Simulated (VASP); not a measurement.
# Ba7TlO8 (a cell with a defect) in VASP: relaxation of the atoms with PBE

Aim: the relaxation of the atoms of Ba7TlO8 (a cell with a defect) with PBE.

Program: VASP 6.6.1. These are calculated values, not measurements. Logs are shortened: lines on timing, memory, paths and dates and some standing lists are left out, and cuts for length are marked.

## Step 1: The cell of the first run

The cell holds a defect, 16 atoms: a = 7.778 Å, b = 7.778 Å, c = 7.778 Å, α = 60.00°, β = 60.00°, γ = 60.00°.

## Step 2: Relaxation of the atoms, PBE, collinear spin, ferromagnetic start

File INCAR:

```
SYSTEM = Ba7TlO8
PREC = Accurate ; ENCUT = 520
EDIFF = 1E-7 ; ISMEAR = -1
SIGMA = 0.01 ; LREAL = Auto
LASPH = .TRUE. ; NELM = 150
ALGO = Normal ; ISIF = 2
LWAVE = .FALSE. ; LCHARG = .FALSE.
ISPIN = 2 ; MAGMOM = 0 0 0 0 0 0 0 1 0 0 0 0 0 0 0 0
LORBIT = 11 ; NUPDOWN = 1.0
GGA = PE ; IBRION = 2
NSW = 60 ; EDIFFG = -0.03
KPAR = 2 ; NCORE = 2
```

File KPOINTS:

```
Automatic mesh
0
G
  2 2 2
  0 0 0
```

File POSCAR:

```
Ba7TlO8
1.0
    5.5000000000      5.5000000000      0.0000000000
    0.0000000000      5.5000000000      5.5000000000
    5.5000000000      0.0000000000      5.5000000000
Ba Tl O
7 1 8
Direct
    0.0000000000      0.0000000000      0.0000000000
    0.5000000000      0.0000000000      0.0000000000
    0.0000000000      0.0000000000      0.5000000000
    0.5000000000      0.0000000000      0.5000000000
    0.0000000000      0.5000000000      0.0000000000
    0.0000000000      0.5000000000      0.5000000000
    0.5000000000      0.5000000000      0.5000000000
    0.5000000000      0.5000000000      0.0000000000
    0.2500000000      0.2500000000      0.2500000000
    0.7500000000      0.2500000000      0.2500000000
    0.2500000000      0.2500000000      0.7500000000
    0.7500000000      0.2500000000      0.7500000000
    0.2500000000      0.7500000000      0.2500000000
    0.7500000000      0.7500000000      0.2500000000
    0.2500000000      0.7500000000      0.7500000000
    0.7500000000      0.7500000000      0.7500000000
```

Potentials or basis: VASP PAW PBE potentials, release 64 (Ba_sv, Tl_d, O).

Run with:

```
cat potpaw_PBE.64/Ba_sv/POTCAR potpaw_PBE.64/Tl_d/POTCAR potpaw_PBE.64/O/POTCAR > POTCAR
mpirun -np 4 vasp_std > vasp.out
```

OUTCAR:

```text
SYSTEM = Ba7TlO8
   PREC = Accurate
   ENCUT = 520
   EDIFF = 1E-7
   ISMEAR = -1
   LREAL = Auto
   LASPH = .TRUE.
   NELM = 150
   ISIF = 2
   ISPIN = 2
   LORBIT = 11
   NUPDOWN = 1.0
   GGA = PE
   IBRION = 2
   NSW = 60
   EDIFFG = -0.03

 ion  position               nearest neighbor table
   1  0.000  0.000  0.000-  10 2.75  11 2.75  12 2.75  13 2.75  14 2.75  15 2.75   2 3.89   3 3.89
                             5 3.89   3 3.89   4 3.89   6 3.89   5 3.89   6 3.89   8 3.89   2 3.89
   2  0.500  0.000  0.000-   9 2.75  11 2.75  12 2.75  13 2.75  14 2.75  16 2.75   1 3.89   4 3.89
                             8 3.89   3 3.89   4 3.89   7 3.89   5 3.89   7 3.89   8 3.89   1 3.89
   3  0.000  0.000  0.500-   9 2.75  10 2.75  12 2.75  13 2.75  15 2.75  16 2.75   1 3.89   4 3.89
                             6 3.89   1 3.89   2 3.89   5 3.89   5 3.89   6 3.89   7 3.89   2 3.89
   4  0.500  0.000  0.500-   9 2.75  10 2.75  11 2.75  14 2.75  15 2.75  16 2.75   2 3.89   3 3.89
                             7 3.89   1 3.89   2 3.89   8 3.89   6 3.89   7 3.89   8 3.89   1 3.89
   5  0.000  0.500  0.000-   9 2.75  10 2.75  11 2.75  14 2.75  15 2.75  16 2.75   1 3.89   6 3.89
                             8 3.89   3 3.89   6 3.89   7 3.89   1 3.89   2 3.89   3 3.89   2 3.89
   6  0.000  0.500  0.500-   9 2.75  11 2.75  12 2.75  13 2.75  14 2.75  16 2.75   3 3.89   5 3.89
                             7 3.89   1 3.89   5 3.89   8 3.89   1 3.89   3 3.89   4 3.89   4 3.89
   7  0.500  0.500  0.500-  10 2.75  11 2.75  12 2.75  13 2.75  14 2.75  15 2.75   4 3.89   6 3.89
                             8 3.89   2 3.89   5 3.89   8 3.89   2 3.89   3 3.89   4 3.89   3 3.89
   8  0.500  0.500  0.000-   9 2.75  10 2.75  12 2.75  13 2.75  15 2.75  16 2.75   2 3.89   5 3.89
                             7 3.89   4 3.89   6 3.89   7 3.89   1 3.89   2 3.89   4 3.89   1 3.89
   9  0.250  0.250  0.250-   2 2.75   3 2.75   4 2.75   5 2.75   6 2.75   8 2.75
  10  0.750  0.250  0.250-   1 2.75   3 2.75   4 2.75   5 2.75   7 2.75   8 2.75
  11  0.250  0.250  0.750-   1 2.75   2 2.75   4 2.75   5 2.75   6 2.75   7 2.75
  12  0.750  0.250  0.750-   1 2.75   2 2.75   3 2.75   6 2.75   7 2.75   8 2.75
  13  0.250  0.750  0.250-   1 2.75   2 2.75   3 2.75   6 2.75   7 2.75   8 2.75
  14  0.750  0.750  0.250-   1 2.75   2 2.75   4 2.75   5 2.75   6 2.75   7 2.75
  15  0.250  0.750  0.750-   1 2.75   3 2.75   4 2.75   5 2.75   7 2.75   8 2.75
  16  0.750  0.750  0.750-   2 2.75   3 2.75   4 2.75   5 2.75   6 2.75   8 2.75

  LATTYP: Found a face centered cubic cell.
 ALAT       =    11.0000000000

  Lattice vectors:

 A1 = (   5.5000000000,   5.5000000000,   0.0000000000)
 A2 = (   0.0000000000,   5.5000000000,   5.5000000000)
 A3 = (   5.5000000000,   0.0000000000,   5.5000000000)

Analysis of symmetry for initial positions (statically):
=====================================================================
 Subroutine PRICEL returns:
 Original cell was already a primitive cell.

 Routine SETGRP: Setting up the symmetry group for a
 face centered cubic supercell.

 Subroutine GETGRP returns: Found 48 space group operations
 (whereof  8 operations were pure point group operations)
 out of a pool of 48 trial point group operations.

The static configuration has the point symmetry D_2h.
 The point group associated with its full space group is O_h .

Analysis of symmetry for dynamics (positions and initial velocities):
=====================================================================
 Subroutine PRICEL returns:
 Original cell was already a primitive cell.

 Routine SETGRP: Setting up the symmetry group for a
 face centered cubic supercell.

 Subroutine GETGRP returns: Found 48 space group operations
 (whereof  8 operations were pure point group operations)
 out of a pool of 48 trial point group operations.

The dynamic configuration has the point symmetry D_2h.
 The point group associated with its full space group is O_h .

Analysis of structural, dynamic, and magnetic symmetry:
=====================================================================
 Subroutine PRICEL returns:
 Original cell was already a primitive cell.

 Routine SETGRP: Setting up the symmetry group for a
 face centered cubic supercell.

 Subroutine GETGRP returns: Found 48 space group operations
 (whereof  8 operations were pure point group operations)
 out of a pool of 48 trial point group operations.

The overall configuration has the point symmetry D_2h.
 The point group associated with its full space group is O_h .

 Subroutine INISYM returns: Found 48 space group operations
 (whereof  8 operations are pure point group operations),
 and found     1 'primitive' translations

[... 99 lines left out ...]
   NELM   =    150;   NELMIN=  2; NELMDL= -5     # of ELM steps
   EDIFF  = 0.1E-06   stopping-criterion for ELM
   LREAL  =      T    real-space projection
   EDIFFG = -.3E-01   stopping-criterion for IOM
   NSW    =     60    number of steps for IOM
   IBRION =      2    ionic relax: 0-MD 1-quasi-New 2-CG
   NFREE  =      1    steps in history (QN), initial steepest desc. (CG)
   ISIF   =      2    stress and relaxation
   ISYM   =      2    0-nonsym 1-usesym 2-fastsym
   POTIM  = 0.5000    time-step for ionic-motion
   TEBEG  =    0.0;   TEEND  =   0.0 temperature during run
   PSTRESS=    0.0 pullay stress
   NELECT =     131.0000    total number of electrons
   NUPDOWN=       1.0000    fix difference up-down
   EMIN   =  10.00;   EMAX   =-10.00  energy-range for DOS
   EFERMI =   0.00;   METHOD = LEGACY
   ISMEAR =    -1;   SIGMA  =   0.01  broadening in eV -4-tet -1-fermi 0-gaus
   EFERMI_NEDOS =   21; number of points for ismear=-14 and -15
   IALGO  =     38    algorithm
   IMIX   =      4    mixing-type and parameters
     AMIX     =   0.40;   BMIX     =  1.00
     AMIX_MAG =   1.60;   BMIX_MAG =  1.00
  volume/ion in A,a.u.               =      20.80       140.34
  Fermi-wavevector in a.u.,A,eV,Ry     =   1.199847  2.267382 19.587397  1.439633
  Thomas-Fermi vector in A             =   2.335699
   LORBIT       =     11    0 simple, 1 ext, 2 COOP (PROOUT), +10 PAW based schemes
   GGA     = PE    functional components
   LHFCALC =     F    Hartree Fock is set to
   AEXX    =    0.0000 exact exchange contribution
   IVDW    =     0    specifies the selected vdW correction
   LEPSILON=     F    determine dielectric tensor
   LRPA    =     F    only Hartree local field effects (RPA)
 conjugate gradient relaxation of ions
 spin polarized calculation
  energy-cutoff  :      520.00
  volume of cell :      332.75
 maximum number of plane-waves:      8984
 NGX is ok and might be reduce to    60
   NGX = 29   NGY = 29   NGZ = 29

--------------------------------------- Ionic step        1  -------------------------------------------

 number of electron     130.9999969 magnetization       0.9999999

 Free energy of the ion-electron system (eV)
  ---------------------------------------------------
  ext. energy  EPLUGINS =         0.00000000
  ---------------------------------------------------
  free energy    TOTEN  =       -90.45624824 eV

  energy without entropy =      -90.45517535  energy(sigma->0) =      -90.45571179

------------------------ aborting loop because EDIFF is reached ----------------------------------------

  FORCE on cell =-STRESS in cart. coord.  units (eV):
  Direction    XX          YY          ZZ          XY          YZ          ZX
  --------------------------------------------------------------------------------------
  -------------------------------------------------------------------------------------
  Total        6.3413165      6.3413165      6.3413165      0.0000000     -0.0000000      0.0000000
  in kB       30.5331738     30.5331738     30.5331738      0.0000000     -0.0000000      0.0000000
  external PRESSURE =      30.5331738 kB  Pullay stress =       0.0000000 kB
[... 87 lines left out ...]
--------------------------------------- Ionic step        3  -------------------------------------------

 number of electron     131.0000001 magnetization       1.0000001

 Free energy of the ion-electron system (eV)
  ---------------------------------------------------
  ext. energy  EPLUGINS =         0.00000000
  ---------------------------------------------------
  free energy    TOTEN  =       -90.49659101 eV

  energy without entropy =      -90.49381417  energy(sigma->0) =      -90.49520259

 E-fermi :   2.0624     XC(G=0):  -9.7142

 val. band max:        2.6504932823   @ k =   0.5000   0.0000   0.0000
 cond. band min:       2.2923383380   @ k =   0.5000   0.5000   0.0000
 fundamental gap:     -0.3581549443
 Fermi energy:         2.9896484525

 spin component 1

 k-point     1 :       0.0000    0.0000    0.0000
  band No.  band energies     occupation
      1     -23.7159      1.00000
      2     -23.4630      1.00000
      3     -23.4630      1.00000
      4     -23.4630      1.00000
      5     -23.4371      1.00000
      6     -23.3895      1.00000
[... 229 lines left out ...]
     76       7.4159      0.00000
     77       7.4159      0.00000
 Fermi energy:         2.0624319027

 spin component 2

 k-point     1 :       0.0000    0.0000    0.0000
  band No.  band energies     occupation
      1     -23.7115      1.00000
      2     -23.4639      1.00000
      3     -23.4639      1.00000
      4     -23.4639      1.00000
      5     -23.4214      1.00000
      6     -23.3903      1.00000
[... 229 lines left out ...]
     76       7.4415      0.00000
     77       7.4415      0.00000
 [bands above 77 left out]

------------------------ aborting loop because EDIFF is reached ----------------------------------------

  FORCE on cell =-STRESS in cart. coord.  units (eV):
  Direction    XX          YY          ZZ          XY          YZ          ZX
  --------------------------------------------------------------------------------------
  -------------------------------------------------------------------------------------
  Total        6.8629436      6.8629436      6.8629436      0.0000000      0.0000000      0.0000000
  in kB       33.0447862     33.0447862     33.0447862      0.0000000      0.0000000      0.0000000
  external PRESSURE =      33.0447862 kB  Pullay stress =       0.0000000 kB
[... 31 lines left out ...]
  FREE ENERGIE OF THE ION-ELECTRON SYSTEM (eV)
  ---------------------------------------------------
  free  energy   TOTEN  =       -90.4965910057 eV

  energy  without entropy=      -90.4938141685  energy(sigma->0) =      -90.49520259

 reached required accuracy - stopping structural energy minimisation

 total charge

# of ion       s       p       d       tot
------------------------------------------
    1        2.018   5.629   0.337   7.983
    2        2.018   5.629   0.337   7.983
    3        2.021   5.622   0.371   8.014
    4        2.018   5.629   0.337   7.983
    5        2.018   5.629   0.337   7.983
    6        2.018   5.629   0.337   7.983
[... 8 lines left out ...]
   15        1.566   3.354   0.000   4.920
   16        1.566   3.354   0.000   4.920
--------------------------------------------------
tot         27.801  66.547  12.077 106.425

 magnetization (x)

# of ion       s       p       d       tot
------------------------------------------
    1       -0.000   0.001  -0.003  -0.002
    2       -0.000   0.001  -0.003  -0.002
    3        0.001   0.015   0.018   0.034
    4       -0.000   0.001  -0.003  -0.002
    5       -0.000   0.001  -0.003  -0.002
    6       -0.000   0.001  -0.003  -0.002
[... 8 lines left out ...]
   15        0.003   0.102   0.000   0.105
   16        0.003   0.102   0.000   0.105
--------------------------------------------------
tot          0.187   0.678   0.002   0.867
```

Wall time 5.9 min (4 MPI ranks of Intel Xeon Platinum 8259CL at 2.50GHz (Skylake/Cascade Lake), shared host); peak memory 0.46 GiB.

Results:

```yaml
Free_energy: -90.4966 eV
Energy_gained_by_relaxing: 2.5 meV/atom
Ionic_steps: 3
Pressure_after_relaxing: 3.3 GPa
Largest_force_after_relaxing: 0.021 eV/Å
Net_moment: 1.00 μB per cell
Site_moments: Ba -0.00, +0.03; Tl +0.16; O +0.10, +0.03 μB
Valence_electrons_inside_the_program's_atomic_spheres: Ba 7.98, 8.01; Tl 11.10; O 4.92, 4.95
```

Forces on the atoms (eV/Å):
```
Ba   0.000  0.000  0.000
Ba   0.000  0.000  0.000
Ba   0.000  0.000  0.000
Ba   0.000  0.000  0.000
Ba   0.000  0.000  0.000
Ba   0.000  0.000  0.000
Ba   0.000  0.000  0.000
Tl   0.000  0.000  0.000
O    0.000  0.021  0.000
O   -0.021  0.000  0.000
O    0.000  0.000  0.000
O    0.000  0.000  0.021
O    0.000  0.000 -0.021
O    0.000  0.000  0.000
O    0.021  0.000  0.000
O    0.000 -0.021  0.000
```

Step by step:
```tsv
step	energy change (eV)	largest force (eV/Å)	pressure (GPa)
1	0.0000	0.2764	3.05
2	-0.0193	0.2045	3.10
3	-0.0403	0.0206	3.30
```

Final structure:
```yaml
crystal:
  lattice:
    - [5.50000, 5.50000, 0.00000]
    - [0.00000, 5.50000, 5.50000]
    - [5.50000, 0.00000, 5.50000]
  atoms:
    - { symbol: Ba, position: [0.00000, 0.00000, 0.00000] }
    - { symbol: Ba, position: [0.50000, 0.00000, 0.00000] }
    - { symbol: Ba, position: [0.00000, 0.00000, 0.50000] }
    - { symbol: Ba, position: [0.50000, 0.00000, 0.50000] }
    - { symbol: Ba, position: [0.00000, 0.50000, 0.00000] }
    - { symbol: Ba, position: [0.00000, 0.50000, 0.50000] }
    - { symbol: Ba, position: [0.50000, 0.50000, 0.50000] }
    - { symbol: Tl, position: [0.50000, 0.50000, 0.00000] }
    - { symbol: O, position: [0.24534, 0.24534, 0.25466] }
    - { symbol: O, position: [0.75466, 0.24534, 0.25466] }
    - { symbol: O, position: [0.25000, 0.25000, 0.75000] }
    - { symbol: O, position: [0.75466, 0.24534, 0.74534] }
    - { symbol: O, position: [0.24534, 0.75466, 0.25466] }
    - { symbol: O, position: [0.75000, 0.75000, 0.25000] }
    - { symbol: O, position: [0.24534, 0.75466, 0.74534] }
    - { symbol: O, position: [0.75466, 0.75466, 0.74534] }
```

Caveat: the k points lie up to 0.49 Å⁻¹ apart; spin-orbit coupling is left out, which moves the levels of the heavy elements; the total moment is fixed, so each spin has its own Fermi level.
